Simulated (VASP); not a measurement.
Input of a VASP 6.6.1 run:

The input INCAR:

```
SYSTEM = Li
ALGO = Normal
EDIFF = 1E-8
ENCUT = 520
ISIF = 2
ISMEAR = -1
LASPH = .TRUE.
LCHARG = .FALSE.
LEFG = .TRUE.
LREAL = .FALSE.
LWAVE = .FALSE.
NBANDS = 8
NELM = 80
PREC = Accurate
SIGMA = 0.08
```

Contents of KPOINTS:

```
k-points
0
G
  16 16 16
  0 0 0
```

File POSCAR:

```
Li
1.0
    0.0000000000      2.2000849017      2.1018273648
    2.2000849017      0.0000000000      2.1018273648
    2.2000849017      2.2000849017      0.0000000000
Li
1
Direct
    0.0000000000      0.0000000000      0.0000000000
```

Potentials or basis: VASP PAW LDA potentials, release 64 (Li_sv).

Run with:

```console
$ cat potpaw_LDA.64/Li_sv/POTCAR > POTCAR
$ mpirun -np 1 vasp_std > vasp.out
```

Question: Predict the band gap on the k mesh.

Answer: None (metal or under the smearing width).

Electric field gradients, principal values (V/Å²):
```csv
atom,Vxx,Vyy,Vzz
1 Li,-0.005,-0.005,0.010
```

Timing: the VASP run behind this took 25 s of wall time on one MPI rank of AMD EPYC 9R45 (Zen 5). The host was shared with other jobs.
